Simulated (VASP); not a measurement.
# CaMgCr4: convergence with the SCF solver and precision settings, part 2 of 5

Aim: find what the SCF solver and precision settings change for CaMgCr4, and what they cost. The series runs use LDA, on a cell relaxed with PBE. The cell is invented: it takes the structure of a Materials Project entry for CaMgNi4 (space group 216 there), with some of its atoms replaced by other elements, volume scaled by an estimate. It may not be a known or stable phase.

VASP 6.6.1, plane waves and PAW; the level of theory is named at each step.

Still holding for the runs below: The k-mesh is coarse for a metal.

So far. Step 2 (Rough relaxation of the start cell): It ends with a largest force of 0.013 eV/Å and a pressure of 0.17 GPa. The relaxed cell has a = 7.175 Å (conventional setting).

## 3. Second relaxation

Level of this step: PBE, spin-polarised from a ferromagnetic start; plane waves and PAW (Cr_pv, Ca_sv, Mg); invented cell (VASP).

The basis stayed that of the start cell while the cell moved. A rerun from the cell reached resets it; the error of the finite cutoff stays.

Contents of INCAR:

```
SYSTEM = CaMgCr4
PREC = Normal
ENCUT = 400
EDIFF = 1E-05
NELM = 60
ISMEAR = -1
SIGMA = 0.05
LREAL = .FALSE.
ALGO = Fast
GGA = PE
NBANDS = 40
ISPIN = 2
MAGMOM = 3 3 3 3 0 0
LMAXMIX = 4
LORBIT = 11
LWAVE = .FALSE.
LCHARG = .FALSE.
KPAR = 2
IBRION = 2
NSW = 40
ISIF = 3
EDIFFG = -0.04
```

Contents of POSCAR:

```
CaMgCr4
1.0
    0.0000000000      3.5872913546      3.5872913546
    3.5872913546      0.0000000000      3.5872913546
    3.5872913546      3.5872913546      0.0000000000
Cr Ca Mg
4 1 1
Direct
    0.6281478575      0.1239507142      0.1239507142
    0.1239507142      0.1239507142      0.1239507142
    0.1239507142      0.1239507142      0.6281478575
    0.1239507142      0.6281478575      0.1239507142
    0.5000000000      0.5000000000      0.5000000000
    0.7500000000      0.7500000000      0.7500000000
```

Contents of KPOINTS:

```
Automatic mesh
0
Gamma
4 4 4
0 0 0
```

The projector-augmented-wave data sets are Cr_pv, Ca_sv and Mg (PBE family, release 64).

On the command line:

```console
> mpirun -np 2 vasp_std
```

The log of the run:

```text
[... set-up lines as in an earlier step ...]
 entering main loop
       N       E                     dE             d eps       ncg     rms          rms(c)
DAV:   1     0.656323169524E+03    0.65632E+03   -0.29202E+04  1296   0.140E+03
DAV:   2    -0.929337513427E+00   -0.65725E+03   -0.64007E+03  1296   0.477E+02
DAV:   3    -0.398918972873E+02   -0.38963E+02   -0.37149E+02  2064   0.118E+02
DAV:   4    -0.419028065572E+02   -0.20109E+01   -0.19704E+01  1864   0.193E+01
DAV:   5    -0.419555105407E+02   -0.52704E-01   -0.52672E-01  1904   0.295E+00    0.311E+01
RMM:   6    -0.399679650145E+02    0.19875E+01   -0.92848E+01  1288   0.572E+01    0.168E+01
RMM:   7    -0.375033762781E+02    0.24646E+01   -0.15781E+01  1280   0.261E+01    0.590E+00
RMM:   8    -0.376725199202E+02   -0.16914E+00   -0.18612E+00  1395   0.426E+00    0.365E+00
RMM:   9    -0.377049220711E+02   -0.32402E-01   -0.51383E-01  1381   0.273E+00    0.195E+00
RMM:  10    -0.377163631408E+02   -0.11441E-01   -0.15747E-01  1521   0.156E+00    0.892E-01
RMM:  11    -0.377263498101E+02   -0.99867E-02   -0.50234E-02  1590   0.754E-01    0.579E-01
RMM:  12    -0.377311495611E+02   -0.47998E-02   -0.17338E-02  1632   0.461E-01    0.452E-01
RMM:  13    -0.377348360380E+02   -0.36865E-02   -0.86370E-03  1545   0.345E-01    0.269E-01
RMM:  14    -0.377371051616E+02   -0.22691E-02   -0.65930E-03  1596   0.267E-01    0.126E-01
RMM:  15    -0.377374201643E+02   -0.31500E-03   -0.16330E-03  1599   0.161E-01    0.857E-02
RMM:  16    -0.377376302967E+02   -0.21013E-03   -0.99375E-04  1538   0.119E-01    0.237E-02
RMM:  17    -0.377376763413E+02   -0.46045E-04   -0.38434E-04  1458   0.661E-02    0.145E-02
WARNING in EDDRMM: call to ZHEGV failed, returncode =   6  3     23
RMM:  18    -0.377376883265E+02   -0.11985E-04   -0.11008E-04  1210   0.341E-02    0.121E-02
RMM:  19    -0.377376913680E+02   -0.30415E-05   -0.29086E-05   895   0.207E-02
   1 F= -.37737691E+02 E0= -.37699646E+02  d E =-.377377E+02  mag=    -0.0016
 curvature:   0.00 expect dE= 0.000E+00 dE for cont linesearch  0.000E+00
 trial: gam= 0.00000 g(F)=  0.383E-04 g(S)=  0.770E-04 ort = 0.000E+00 (trialstep = 0.100E+01)
 search vector abs. value=  0.115E-03
 reached required accuracy - stopping structural energy minimisation
```

The job ended after 44 s (2 MPI ranks of Intel Xeon Platinum 8488C (Sapphire Rapids), shared host; peak memory 0.36 GiB; 68 s of CPU time).

Parts of OUTCAR (step 3):

```text
  LATTYP: Found a face centered cubic cell.
 ALAT       =     7.1745827092

The static configuration has the point symmetry T_d .

 Found      8 irreducible k-points:

   ENCUT  =  400.0 eV  29.40 Ry    5.42 a.u.   8.27  8.27  8.27*2*pi/ulx,y,z

   NELECT =      60.0000    total number of electrons

 E-fermi :   6.7865

 spin component 1
 k-point     1 :       0.0000    0.0000    0.0000
  band No.  band energies     occupation
    ...
     22       4.8286      1.00000
     23       4.8286      1.00000
     24       4.8286      1.00000
     25       5.4690      1.00000
     26       5.4690      1.00000
     27       7.8283      0.00000
     28       7.8283      0.00000
     29       7.8283      0.00000
     30       7.9517      0.00000
     31       7.9517      0.00000
    ...

 k-point     2 :       0.2500    0.0000    0.0000
  band No.  band energies     occupation
    ...
     23       5.1365      1.00000
     24       5.1365      1.00000
     25       5.6450      1.00000
     26       5.6450      1.00000
     27       6.7480      0.68358
     28       6.9223      0.06210
     29       6.9223      0.06210
     30       7.2278      0.00015
     31       7.3372      0.00002
     32       7.3372      0.00002
    ...

 k-point     3 :       0.5000    0.0000    0.0000
  band No.  band energies     occupation
    ...
     28       6.1603      1.00000
     29       6.3758      0.99973
     30       6.3758      0.99973
     31       6.4366      0.99909
     32       6.4366      0.99909
     33       7.8805      0.00000
     34       7.9670      0.00000
     35       7.9670      0.00000
     36       8.2051      0.00000
     37       8.2051      0.00000
    ...

 k-point     4 :       0.2500    0.2500    0.0000
  band No.  band energies     occupation
    ...
     23       5.2470      1.00000
     24       5.2470      1.00000
     25       5.5043      1.00000
     26       5.7648      1.00000
     27       6.4579      0.99860
     28       6.8603      0.18603
     29       6.9687      0.02550
     30       6.9687      0.02550
     31       7.3443      0.00001
     32       7.5048      0.00000
    ...

  Total       -0.0564948     -0.0564948     -0.0564948      0.0000000     -0.0000000     -0.0000000
  in kB       -0.9803679     -0.9803679     -0.9803679      0.0000000     -0.0000000     -0.0000000
  external PRESSURE =      -0.9803679 kB  Pullay stress =       0.0000000 kB

  energy-cutoff  :      400.00
  volume of cell :       92.33
      direct lattice vectors                 reciprocal lattice vectors
     0.000000000  3.587291355  3.587291355    -0.139380929  0.139380929  0.139380929
     3.587291355  0.000000000  3.587291355     0.139380929 -0.139380929  0.139380929
     3.587291355  3.587291355  0.000000000     0.139380929  0.139380929 -0.139380929

 POSITION                                       TOTAL-FORCE (eV/Angst)
 -----------------------------------------------------------------------------------
      0.88929      2.69800      2.69800        -0.008134      0.008134      0.008134
      0.88929      0.88929      0.88929        -0.008134     -0.008134     -0.008134
      2.69800      2.69800      0.88929         0.008134      0.008134     -0.008134
      2.69800      0.88929      2.69800         0.008134     -0.008134      0.008134
      3.58729      3.58729      3.58729         0.000000     -0.000000      0.000000
      5.38094      5.38094      5.38094         0.000000     -0.000000      0.000000
 -----------------------------------------------------------------------------------
    total drift:                               -0.000002     -0.000002     -0.000002

  FREE ENERGIE OF THE ION-ELECTRON SYSTEM (eV)
  ---------------------------------------------------
  free  energy   TOTEN  =       -37.7376913680 eV

  energy  without entropy=      -37.6616008366  energy(sigma->0) =      -37.69964610

 total charge
# of ion       s       p       d       tot
------------------------------------------
    1        0.434   6.258   4.191  10.883
    2        0.434   6.258   4.191  10.883
    3        0.434   6.258   4.191  10.883
    4        0.434   6.258   4.191  10.883
    5        2.088   5.878   0.399   8.365
    6        0.205   0.175   0.026   0.406
--------------------------------------------------
tot          4.027  31.087  17.188  52.302

 magnetization (x)
# of ion       s       p       d       tot
------------------------------------------
    1       -0.000  -0.000   0.000   0.000
    2       -0.000  -0.000   0.000   0.000
    3       -0.000  -0.000   0.000   0.000
    4       -0.000  -0.000   0.000   0.000
    5       -0.000  -0.000  -0.000  -0.000
    6        0.000  -0.000  -0.000  -0.000
--------------------------------------------------
tot         -0.000  -0.000   0.001   0.000

[... 5 parts as in an earlier step ...]

[... 10 further parts left out ...]
```

CONTCAR:

```
CaMgCr4
   1.00000000000000
     0.0000000000000000    3.5872913546000000    3.5872913546000000
     3.5872913546000000    0.0000000000000000    3.5872913546000000
     3.5872913546000000    3.5872913546000000    0.0000000000000000
  Cr              Ca              Mg
     4     1     1
Direct
     0.6281478574999966    0.1239507141999994    0.1239507141999994
     0.1239507141999994    0.1239507141999994    0.1239507141999994
     0.1239507141999994    0.1239507141999994    0.6281478574999966
     0.1239507141999994    0.6281478574999966    0.1239507141999994
     0.5000000000000000    0.5000000000000000    0.5000000000000000
     0.7500000000000000    0.7500000000000000    0.7500000000000000
```

Little changed from the start: no atom moved by 0.005 Å and no cell edge by 0.1 %.

This step gave:

```
free energy (TOTEN)                               : -37.74 eV
energy at zero smearing                           : -37.70 eV
Fermi energy                                      : 6.787 eV
pressure                                          : -0.09804 GPa
moment of the cell, from the last line of the log : 0 μB
SCF cycles over all ionic steps                   : 19
```

It ends with a largest force of 0.014 eV/Å and a pressure of -0.10 GPa. The volume moved by under 0.01 %: the run met its threshold at the first step.

## 4. SCF solver: ALGO = Normal

This step: LDA, spin-polarised from a ferromagnetic start; plane waves and PAW (Cr_pv, Ca_sv, Mg); invented cell (VASP 6.6.1).

All solvers should reach one answer; they differ in cycles and robustness. LDA, the lowest rung, knows the local density alone.

Contents of INCAR:

```
SYSTEM = CaMgCr4
PREC = Accurate
ENCUT = 400
EDIFF = 1E-06
NELM = 100
ISMEAR = -1
SIGMA = 0.05
LREAL = .FALSE.
ALGO = Normal
GGA = CA
NBANDS = 40
ISPIN = 2
MAGMOM = 3 3 3 3 0 0
LMAXMIX = 4
LORBIT = 11
LWAVE = .FALSE.
LCHARG = .FALSE.
KPAR = 2
ISIF = 2
```

POSCAR is that of step 3.

Contents of KPOINTS:

```
Automatic mesh
0
Gamma
6 6 6
0 0 0
```

On the command line:

```console
> mpirun -np 2 vasp_std
```

The log of the run:

```text
[banner, memory and clock lines left out]
running    2 mpi-ranks, on    1 nodes
 distrk:  each k-point on    1 cores,    2 groups
 distr:  one band on    1 cores,    1 groups

 POSCAR found type information on POSCAR CrCaMg
 POSCAR found :  3 types and       6 ions
|                                                                             |
|               ----> ADVICE to this user running VASP <----                  |
|                                                                             |
|     You enforced a specific xc type in the INCAR file but a different       |
|     [... a line on the potential file left out ...]
|     I HOPE YOU KNOW WHAT YOU ARE DOING!                                     |
|                                                                             |

 LDA part: xc-table for (Slater(with rela. corr.)+CA(PZ))
 , standard interpolation
 POSCAR, INCAR and KPOINTS ok, starting setup
 FFT: planning ... GRIDC
 FFT: planning ... GRID_SOFT
 FFT: planning ... GRID
 WAVECAR not read
 entering main loop
       N       E                     dE             d eps       ncg     rms          rms(c)
DAV:   1     0.655926211892E+03    0.65593E+03   -0.29200E+04  2600   0.139E+03
DAV:   2    -0.814522102864E+01   -0.66407E+03   -0.64534E+03  2576   0.476E+02
DAV:   3    -0.460378154633E+02   -0.37893E+02   -0.36282E+02  4088   0.118E+02
DAV:   4    -0.477898607579E+02   -0.17520E+01   -0.17423E+01  3808   0.187E+01
DAV:   5    -0.478365028511E+02   -0.46642E-01   -0.46629E-01  3680   0.277E+00    0.340E+01
DAV:   6    -0.480492751115E+02   -0.21277E+00   -0.18040E+02  3296   0.733E+01    0.185E+01
DAV:   7    -0.427698318517E+02    0.52794E+01   -0.33122E+01  3056   0.354E+01    0.495E+00
DAV:   8    -0.426666256191E+02    0.10321E+00   -0.14803E+00  3392   0.533E+00    0.274E+00
DAV:   9    -0.426266580543E+02    0.39968E-01   -0.35962E-01  3560   0.302E+00    0.138E+00
DAV:  10    -0.426278327600E+02   -0.11747E-02   -0.22566E-02  3472   0.774E-01    0.737E-01
DAV:  11    -0.426294287048E+02   -0.15959E-02   -0.59584E-03  3360   0.390E-01    0.203E-01
DAV:  12    -0.426299486069E+02   -0.51990E-03   -0.79627E-04  3424   0.190E-01    0.108E-01
DAV:  13    -0.426301519707E+02   -0.20336E-03   -0.16267E-04  3536   0.641E-02    0.712E-02
DAV:  14    -0.426302209907E+02   -0.69020E-04   -0.54226E-05  3360   0.365E-02    0.399E-02
DAV:  15    -0.426302522294E+02   -0.31239E-04   -0.40799E-05  3120   0.272E-02    0.165E-02
DAV:  16    -0.426302577905E+02   -0.55611E-05   -0.87979E-06  2904   0.135E-02    0.526E-03
DAV:  17    -0.426302582266E+02   -0.43608E-06   -0.65706E-07  1376   0.485E-03
   1 F= -.42630258E+02 E0= -.42586170E+02  d E =-.881760E-01  mag=     0.0012
```

The job ended after 77 s (2 MPI ranks; peak memory 0.43 GiB; 2.4 min of CPU time).

Parts of OUTCAR (step 4):

```text
The static configuration has the point symmetry T_d .

 Found     16 irreducible k-points:

   k-points           NKPTS =     16   k-points in BZ     NKDIM =     16   number of bands    NBANDS=     40

   dimension x,y,z NGX =    36 NGY =   36 NGZ =   36
   dimension x,y,z NGXF=    72 NGYF=   72 NGZF=   72

   NELECT =      60.0000    total number of electrons

 E-fermi :   6.4386

 spin component 1
 k-point     1 :       0.0000    0.0000    0.0000
  band No.  band energies     occupation
    ...
     22       4.4922      1.00000
     23       4.4922      1.00000
     24       4.4922      1.00000
     25       5.1216      1.00000
     26       5.1216      1.00000
     27       7.4938      0.00000
     28       7.4938      0.00000
     29       7.4938      0.00000
     30       7.5775      0.00000
     31       7.5775      0.00000
    ...

 k-point     2 :       0.1667    0.0000    0.0000
  band No.  band energies     occupation
    ...
     22       4.4103      1.00000
     23       4.6389      1.00000
     24       4.6389      1.00000
     25       5.1961      1.00000
     26       5.1961      1.00000
     27       6.8695      0.00018
     28       6.9670      0.00003
     29       6.9670      0.00003
     30       7.2573      0.00000
     31       7.2573      0.00000
    ...

 k-point     3 :       0.3333    0.0000    0.0000
  band No.  band energies     occupation
    ...
     26       5.4715      1.00000
     27       6.0362      0.99968
     28       6.2535      0.97590
     29       6.2535      0.97590
     30       6.3916      0.71914
     31       6.6854      0.00713
     32       6.6854      0.00713
     33       7.5248      0.00000
     34       7.6313      0.00000
     35       7.6313      0.00000
    ...

 k-point     4 :       0.5000    0.0000    0.0000
  band No.  band energies     occupation
    ...
     28       5.8196      1.00000
     29       6.0307      0.99971
     30       6.0308      0.99971
     31       6.0989      0.99888
     32       6.0989      0.99888
     33       7.5072      0.00000
     34       7.5994      0.00000
     35       7.5994      0.00000
     36       7.8438      0.00000
     37       7.8438      0.00000
    ...

  Total       -5.0079913     -5.0079913     -5.0079913      0.0000000     -0.0000000      0.0000000
  in kB      -86.9048870    -86.9048870    -86.9048870      0.0000000     -0.0000000      0.0000000
  external PRESSURE =     -86.9048870 kB  Pullay stress =       0.0000000 kB

 POSITION                                       TOTAL-FORCE (eV/Angst)
 -----------------------------------------------------------------------------------
      0.88929      2.69800      2.69800         0.054341     -0.054341     -0.054341
      0.88929      0.88929      0.88929         0.054341      0.054341      0.054341
      2.69800      2.69800      0.88929        -0.054341     -0.054341      0.054341
      2.69800      0.88929      2.69800        -0.054341      0.054341     -0.054341
      3.58729      3.58729      3.58729        -0.000000     -0.000000     -0.000000
      5.38094      5.38094      5.38094        -0.000000     -0.000000     -0.000000
 -----------------------------------------------------------------------------------
    total drift:                               -0.000000     -0.000000     -0.000000

  FREE ENERGIE OF THE ION-ELECTRON SYSTEM (eV)
  ---------------------------------------------------
  free  energy   TOTEN  =       -42.6302582266 eV

  energy  without entropy=      -42.5420822275  energy(sigma->0) =      -42.58617023

 total charge
# of ion       s       p       d       tot
------------------------------------------
    1        0.394   6.263   4.211  10.868
    2        0.394   6.263   4.211  10.868
    3        0.394   6.263   4.211  10.868
    4        0.394   6.263   4.211  10.868
    5        2.088   5.871   0.407   8.366
    6        0.207   0.177   0.026   0.409
--------------------------------------------------
tot          3.869  31.101  17.275  52.245

 magnetization (x)
# of ion       s       p       d       tot
------------------------------------------
    1        0.000   0.000   0.001   0.001
    2        0.000   0.000   0.001   0.001
    3        0.000   0.000   0.001   0.001
    4        0.000   0.000   0.001   0.001
    5       -0.000   0.000   0.000   0.000
    6       -0.000  -0.000   0.000  -0.000
--------------------------------------------------
tot          0.000   0.000   0.003   0.003

[... 5 parts as in an earlier step ...]

[... 10 further parts left out ...]
```

The PAW data sets were made with PBE, though LDA sets exist; this is a small mismatch.

Numbers from this step:

```
SCF cycles              : 17
irreducible k-points    : 16
free energy (TOTEN)     : -42.63 eV
energy at zero smearing : -42.59 eV
Fermi energy            : 6.439 eV
pressure                : -8.690 GPa
```

The series starts at -7.0977 eV an atom and -8.69 GPa, after 17 cycles in 77 s.

(Part 2 of 5 ends here.)

[Lines on the potential files, build, host, timing and source positions are cut from VASP's logs without a mark.]

[Logs are printed without paths, hosts, clocks, repeated set-up lines and the standing remarks that a program may print on its own settings, such as how far it seeks lower states.]

[Hosts, paths, dates, database ids (printed as entryN), source tags and the programs' standing remarks are cut or masked in the printed files.]

[A measured line is paired with the nearest computed mode of its activity, which favours agreement.]

[In band tables of VASP the shares of atoms and orbitals are scaled to a sum of 1 inside the atoms' spheres.]
